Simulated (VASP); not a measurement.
A run of VASP 6.6.1:

The input INCAR:

```
SYSTEM = MgTi
  PREC = Accurate
  ENCUT = 520
  EDIFF = 1E-7
  ISMEAR = -1
  SIGMA = 0.05
  LREAL = .FALSE.
  LASPH = .TRUE.
  NELM = 100
  ALGO = Normal
  ISIF = 2
  LWAVE = .FALSE.
  LCHARG = .FALSE.
  GGA = PE
  NBANDS = 38
```

File KPOINTS:

```
Automatic mesh
0
G
  6 5 5
  0 0 0
```

POSCAR

```
MgTi
1.0
    4.8365050000      0.0000000000      0.0000000000
    0.0000000000      6.2106450000      0.0000000000
    0.0000000000      0.0000000000      5.2421630000
Ti Mg
4 4
Direct
    0.4980710000      0.7793030000      0.8500440000
    0.5052850000      0.2143130000      0.8581510000
    0.5046710000      0.0062510000      0.3152010000
   -0.0024050000      0.0002540000      0.9988650000
    0.4999110000      0.5040820000      0.3408680000
   -0.0042930000      0.7593910000      0.5055800000
   -0.0069050000      0.5054100000      0.9905770000
   -0.0033280000      0.2354680000      0.5033240000
```

Potentials or basis: VASP PAW PBE potentials, release 64 (Ti_sv, Mg).

Run with:

```console
$ cat potpaw_PBE.64/Ti_sv/POTCAR potpaw_PBE.64/Mg/POTCAR > POTCAR
$ mpirun -np 1 vasp_std > vasp.out
```

Hardware: 1 thread of Intel(R) Xeon(R) Platinum 8259CL CPU @ 2.50GHz (Skylake/Cascade Lake), on a shared host.

Q: How long does it take, and how much memory?

A: Wall time 9.9 min on 1 thread of Intel(R) Xeon(R) Platinum 8259CL CPU @ 2.50GHz (Skylake/Cascade Lake), with other jobs on the host, peak memory 0.49 GiB. Counts: scf iterations 21, k points 76.
